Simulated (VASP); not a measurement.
# Sb3Au (Im-3m) in VASP: notebook

The runs below take Sb3Au through single point, with PBEsol.

Program: VASP 6.6.1. These are calculated values, not measurements. Logs are shortened: lines on timing, memory, paths and dates and some standing lists are left out, and cuts for length are marked.

### Step 1. The structure

It takes space group Im-3m (No. 229, cubic). Conventional cell: a = 6.080 Å, b = 6.080 Å, c = 6.080 Å, α = 90.00°, β = 90.00°, γ = 90.00°. Sb (site symmetry 4/mmm) has 4 Sb at 3.04 Å and 2 Au at 3.04 Å as nearest neighbours. Au (site symmetry m-3m) has 6 Sb at 3.04 Å as nearest neighbours.

### Step 2. Single point, PBEsol

File INCAR:

```
SYSTEM = Sb3Au
ALGO = Normal
EDIFF = 1E-6
ENCUT = 520
GGA = PS
ISIF = 2
ISMEAR = 0
LASPH = .True.
LCHARG = .False.
LREAL = .False.
LWAVE = .False.
NBANDS = 21
NELM = 100
PREC = Accurate
SIGMA = 0.1
```

File KPOINTS:

```
k-points
0
Gamma
  10 10 10
  0 0 0
```

File POSCAR:

```
Sb3Au
1.0
   -3.0400000000      3.0400000000      3.0400000000
    3.0400000000     -3.0400000000      3.0400000000
    3.0400000000      3.0400000000     -3.0400000000
Sb Au
3 1
Direct
    0.0000000000      0.5000000000      0.5000000000
    0.5000000000      0.0000000000      0.5000000000
    0.5000000000      0.5000000000      0.0000000000
    0.0000000000      0.0000000000      0.0000000000
```

Potentials or basis: VASP PAW PBE potentials, release 64 (Sb, Au).

Launch:

```bash
cat potpaw_PBE.64/Sb/POTCAR potpaw_PBE.64/Au/POTCAR > POTCAR
mpirun -np 1 vasp_std > vasp.out
```

OUTCAR:

```text
SYSTEM = Sb3Au
   EDIFF = 1E-6
   ENCUT = 520
   GGA = PS
   ISIF = 2
   ISMEAR = 0
   LASPH = .True.
   LREAL = .False.
   NELM = 100
   PREC = Accurate

 ion  position               nearest neighbor table
   1  0.000  0.500  0.500-   2 3.04   3 3.04   4 3.04   4 3.04   3 3.04   2 3.04
   2  0.500  0.000  0.500-   1 3.04   3 3.04   4 3.04   3 3.04   4 3.04   1 3.04
   3  0.500  0.500  0.000-   1 3.04   2 3.04   4 3.04   2 3.04   1 3.04   4 3.04
   4  0.000  0.000  0.000-   1 3.04   2 3.04   3 3.04   1 3.04   2 3.04   3 3.04

  LATTYP: Found a body centered cubic cell.
 ALAT       =     6.0800000000

  Lattice vectors:

 A1 = (  -3.0400000000,   3.0400000000,   3.0400000000)
 A2 = (   3.0400000000,  -3.0400000000,   3.0400000000)
 A3 = (   3.0400000000,   3.0400000000,  -3.0400000000)

Analysis of symmetry for initial positions (statically):
=====================================================================
 Subroutine PRICEL returns:
 Original cell was already a primitive cell.

 Routine SETGRP: Setting up the symmetry group for a
 body centered cubic supercell.

 Subroutine GETGRP returns: Found 48 space group operations
 (whereof 48 operations were pure point group operations)
 out of a pool of 48 trial point group operations.

The static configuration has the point symmetry O_h .

Analysis of symmetry for dynamics (positions and initial velocities):
=====================================================================
 Subroutine PRICEL returns:
 Original cell was already a primitive cell.

 Routine SETGRP: Setting up the symmetry group for a
 body centered cubic supercell.

 Subroutine GETGRP returns: Found 48 space group operations
 (whereof 48 operations were pure point group operations)
 out of a pool of 48 trial point group operations.

The dynamic configuration has the point symmetry O_h .

 Subroutine INISYM returns: Found 48 space group operations
 (whereof 48 operations are pure point group operations),
 and found     1 'primitive' translations

----------------------------------------------------------------------------------------

                                     Primitive cell

  volume of cell :     112.3779

  direct lattice vectors                    reciprocal lattice vectors
    -3.040000000  3.040000000  3.040000000     0.000000000  0.164473684  0.164473684
     3.040000000 -3.040000000  3.040000000     0.164473684  0.000000000  0.164473684
     3.040000000  3.040000000 -3.040000000     0.164473684  0.164473684  0.000000000

  length of vectors
     5.265434455  5.265434455  5.265434455     0.232600915  0.232600915  0.232600915

  position of ions in fractional coordinates (direct lattice)
     0.000000000  0.500000000  0.500000000
     0.500000000  0.000000000  0.500000000
     0.500000000  0.500000000  0.000000000
     0.000000000  0.000000000  0.000000000

  ion indices of the primitive-cell ions
   primitive index   ion index
                 1           1
                 2           2
                 3           3
                 4           4

----------------------------------------------------------------------------------------

 KPOINTS: k-points

Automatic generation of k-mesh.
 Grid dimensions read from file:
 generate k-points for:   10   10   10

 Generating k-lattice:

  Cartesian coordinates                     Fractional coordinates (reciprocal lattice)
     0.000000000  0.016447368  0.016447368     0.100000000  0.000000000  0.000000000
     0.016447368  0.000000000  0.016447368     0.000000000  0.100000000  0.000000000
     0.016447368  0.016447368  0.000000000     0.000000000  0.000000000  0.100000000

  Length of vectors
     0.023260091  0.023260091  0.023260091

  Shift w.r.t. Gamma in fractional coordinates (k-lattice)
     0.000000000  0.000000000  0.000000000

 Subroutine IBZKPT returns following result:
 ===========================================

 Found     47 irreducible k-points:

 Following reciprocal coordinates:
            Coordinates               Weight
  0.000000  0.000000  0.000000      1.000000
  0.100000  0.000000  0.000000     12.000000
  0.200000  0.000000  0.000000     12.000000
  0.300000  0.000000  0.000000     12.000000
  0.400000  0.000000  0.000000     12.000000
  0.500000  0.000000  0.000000      6.000000
[... 16 lines left out ...]
  0.300000  0.300000  0.100000      8.000000
 -0.300000  0.300000  0.100000     24.000000
 [... further k-points ...]
   k-points           NKPTS =     47   k-points in BZ     NKDIM =     47   number of bands    NBANDS=     21
   number of dos      NEDOS =    301   number of ions     NIONS =      4
   total plane-waves  NPLWV =  64000
   dimension x,y,z NGX =    40 NGY =   40 NGZ =   40
   dimension x,y,z NGXF=    80 NGYF=   80 NGZF=   80
   ions per type =               3   1
   NGX,Y,Z   is equivalent  to a cutoff of  12.63, 12.63, 12.63 a.u.
   NGXF,Y,Z  is equivalent  to a cutoff of  25.26, 25.26, 25.26 a.u.
 SYSTEM =  Sb3Au
   PREC   = accura    normal or accurate (medium, high low for compatibility)
   ISTART =      0    job   : 0-new  1-cont  2-samecut
   ICHARG =      2    charge: 1-file 2-atom 10-const
   ISPIN  =      1    spin polarized calculation?
   LNONCOLLINEAR =      F non collinear calculations
   LSORBIT =      F    spin-orbit coupling
   LASPH  =      T    aspherical Exc in radial PAW
   ENCUT  =  520.0 eV  38.22 Ry    6.18 a.u.   9.79  9.79  9.79*2*pi/ulx,y,z
   NELM   =    100;   NELMIN=  2; NELMDL= -5     # of ELM steps
   EDIFF  = 0.1E-05   stopping-criterion for ELM
[... 8 lines left out ...]
   TEBEG  =    0.0;   TEEND  =   0.0 temperature during run
   PSTRESS=    0.0 pullay stress
   NELECT =      26.0000    total number of electrons
   NUPDOWN=      -1.0000    fix difference up-down
   EMIN   =  10.00;   EMAX   =-10.00  energy-range for DOS
   EFERMI =   0.00;   METHOD = LEGACY
   ISMEAR =     0;   SIGMA  =   0.10  broadening in eV -4-tet -1-fermi 0-gaus
   EFERMI_NEDOS =   21; number of points for ismear=-14 and -15
   IALGO  =     38    algorithm
   IMIX   =      4    mixing-type and parameters
     AMIX     =   0.40;   BMIX     =  1.00
     AMIX_MAG =   1.60;   BMIX_MAG =  1.00
  volume/ion in A,a.u.               =      28.09       189.59
  Fermi-wavevector in a.u.,A,eV,Ry     =   1.005015  1.899202 13.742623  1.010054
  Thomas-Fermi vector in A             =   2.137667
   LORBIT       =      0    0 simple, 1 ext, 2 COOP (PROOUT), +10 PAW based schemes
   GGA     = PS    functional components
   LHFCALC =     F    Hartree Fock is set to
   AEXX    =    0.0000 exact exchange contribution
   IVDW    =     0    specifies the selected vdW correction
   LEPSILON=     F    determine dielectric tensor
   LRPA    =     F    only Hartree local field effects (RPA)
 non-spin polarized calculation
 Gauss-broadening in eV      SIGMA  =   0.10
  energy-cutoff  :      520.00
  volume of cell :      112.38
 maximum number of plane-waves:      3044
   NGX = 19   NGY = 19   NGZ = 19

 number of electron      26.0000003 magnetization

 Free energy of the ion-electron system (eV)
  ---------------------------------------------------
  ext. energy  EPLUGINS =         0.00000000
  ---------------------------------------------------
  free energy    TOTEN  =       -17.23756632 eV

  energy without entropy =      -17.22630806  energy(sigma->0) =      -17.23193719

 E-fermi :   6.5469     XC(G=0): -10.0348

 val. band max:        6.5400575144   @ k =   0.4000   0.1000   0.1000
 cond. band min:       6.5512044542   @ k =   0.2000   0.1000   0.0000
 fundamental gap:      0.0111469398
 Fermi energy:         6.5469242370

 k-point     1 :       0.0000    0.0000    0.0000
  band No.  band energies     occupation
      1      -5.3124      2.00000
      2      -0.8353      2.00000
      3      -0.8353      2.00000
      4       2.7319      2.00000
      5       2.7319      2.00000
      6       2.7319      2.00000
[... 13 lines left out ...]
     20      11.5533      0.00000
     21      11.5533      0.00000

 k-point     2 :       0.1000    0.0000    0.0000
  band No.  band energies     occupation
      1      -5.2412      2.00000
      2      -1.0358      2.00000
      3      -0.8782      2.00000
      4       2.5507      2.00000
      5       2.5929      2.00000
      6       2.7431      2.00000
[... 13 lines left out ...]
     20      11.2086      0.00000
     21      11.6740      0.00000

 k-point     3 :       0.2000    0.0000    0.0000
  band No.  band energies     occupation
      1      -5.0306      2.00000
      2      -1.5379      2.00000
      3      -0.9810      2.00000
      4       2.2928      2.00000
      5       2.4285      2.00000
      6       2.6493      2.00000
[... 13 lines left out ...]
     20      11.5799      0.00000
     21      12.0076      0.00000

 k-point     4 :       0.3000    0.0000    0.0000
  band No.  band energies     occupation
      1      -4.6917      2.00000
      2      -2.1756      2.00000
      3      -1.0932      2.00000
      4       2.0793      2.00000
      5       2.0858      2.00000
      6       2.3211      2.00000
[... 13 lines left out ...]
     20      12.4470      0.00000
     21      12.8206      0.00000

 k-point     5 :       0.4000    0.0000    0.0000
  band No.  band energies     occupation
      1      -4.2573      2.00000
      2      -2.8196      2.00000
      3      -1.1746      2.00000
      4       1.7566      2.00000
      5       1.9413      2.00000
      6       2.1086      2.00000
[... 13 lines left out ...]
     20      12.5969      0.00000
     21      12.7436      0.00000
[... 382 lines left out ...]
     20      11.5613      0.00000
     21      12.8049      0.00000

 k-point    22 :      -0.2000    0.2000    0.1000
  band No.  band energies     occupation
      1      -4.9643      2.00000
      2      -1.7722      2.00000
      3      -0.8162      2.00000
      4       2.2328      2.00000
      5       2.2404      2.00000
      6       2.4124      2.00000
[... 13 lines left out ...]
     20      11.9224      0.00000
     21      12.1555      0.00000

 k-point    23 :       0.3000    0.3000    0.1000
  band No.  band energies     occupation
      1      -3.2951      2.00000
      2      -3.2951      2.00000
      3      -2.3115      2.00000
      4       1.4012      2.00000
      5       2.0874      2.00000
      6       2.0874      2.00000
[... 13 lines left out ...]
     20      11.1726      0.00000
     21      12.0624      0.00000

 k-point    24 :      -0.3000    0.3000    0.1000
  band No.  band energies     occupation
      1      -4.6325      2.00000
      2      -2.3066      2.00000
      3      -0.9902      2.00000
      4       1.9563      2.00000
      5       2.0468      2.00000
      6       2.3849      2.00000
[... 13 lines left out ...]
     20      12.6407      0.00000
     21      12.9115      0.00000

 [... further k-points ...]

------------------------ aborting loop because EDIFF is reached ----------------------------------------

  FORCE on cell =-STRESS in cart. coord.  units (eV):
  Direction    XX          YY          ZZ          XY          YZ          ZX
  --------------------------------------------------------------------------------------
  -------------------------------------------------------------------------------------
  Total       -4.4935161     -4.4935161     -4.4935161      0.0000000      0.0000000      0.0000000
  in kB      -64.0643081    -64.0643081    -64.0643081      0.0000000      0.0000000      0.0000000
  external PRESSURE =     -64.0643081 kB  Pullay stress =       0.0000000 kB

 VOLUME and BASIS-vectors are now :
 -----------------------------------------------------------------------------
  energy-cutoff  :      520.00
  volume of cell :      112.38
      direct lattice vectors                 reciprocal lattice vectors
    -3.040000000  3.040000000  3.040000000     0.000000000  0.164473684  0.164473684
     3.040000000 -3.040000000  3.040000000     0.164473684  0.000000000  0.164473684
     3.040000000  3.040000000 -3.040000000     0.164473684  0.164473684  0.000000000

 POSITION                                       TOTAL-FORCE (eV/Angst)
 -----------------------------------------------------------------------------------
      3.04000      0.00000      0.00000         0.000000      0.000000      0.000000
      0.00000      3.04000      0.00000        -0.000000     -0.000000     -0.000000
      0.00000      0.00000      3.04000        -0.000000     -0.000000      0.000000
      0.00000      0.00000      0.00000         0.000000      0.000000      0.000000
 -----------------------------------------------------------------------------------
    total drift:                               -0.000000      0.000000      0.000000

  FREE ENERGIE OF THE ION-ELECTRON SYSTEM (eV)
  ---------------------------------------------------
  free  energy   TOTEN  =       -17.2375663168 eV

  energy  without entropy=      -17.2263080570  energy(sigma->0) =      -17.23193719
```

Run time: 43 s. Hardware: 1 thread of Intel Xeon 6975P-C (Granite Rapids), shared host; peak memory 0.3 GiB.

What came out:

```yaml
Free_energy: -17.2376 eV
Pressure: -6.4 GPa
Band_gap_on_the_k_mesh: none (metal or under the smearing width)
```

Caveat: the PAW data sets were made with another functional, which shifts forces and pressure a little.

[end of part 1 of 2]
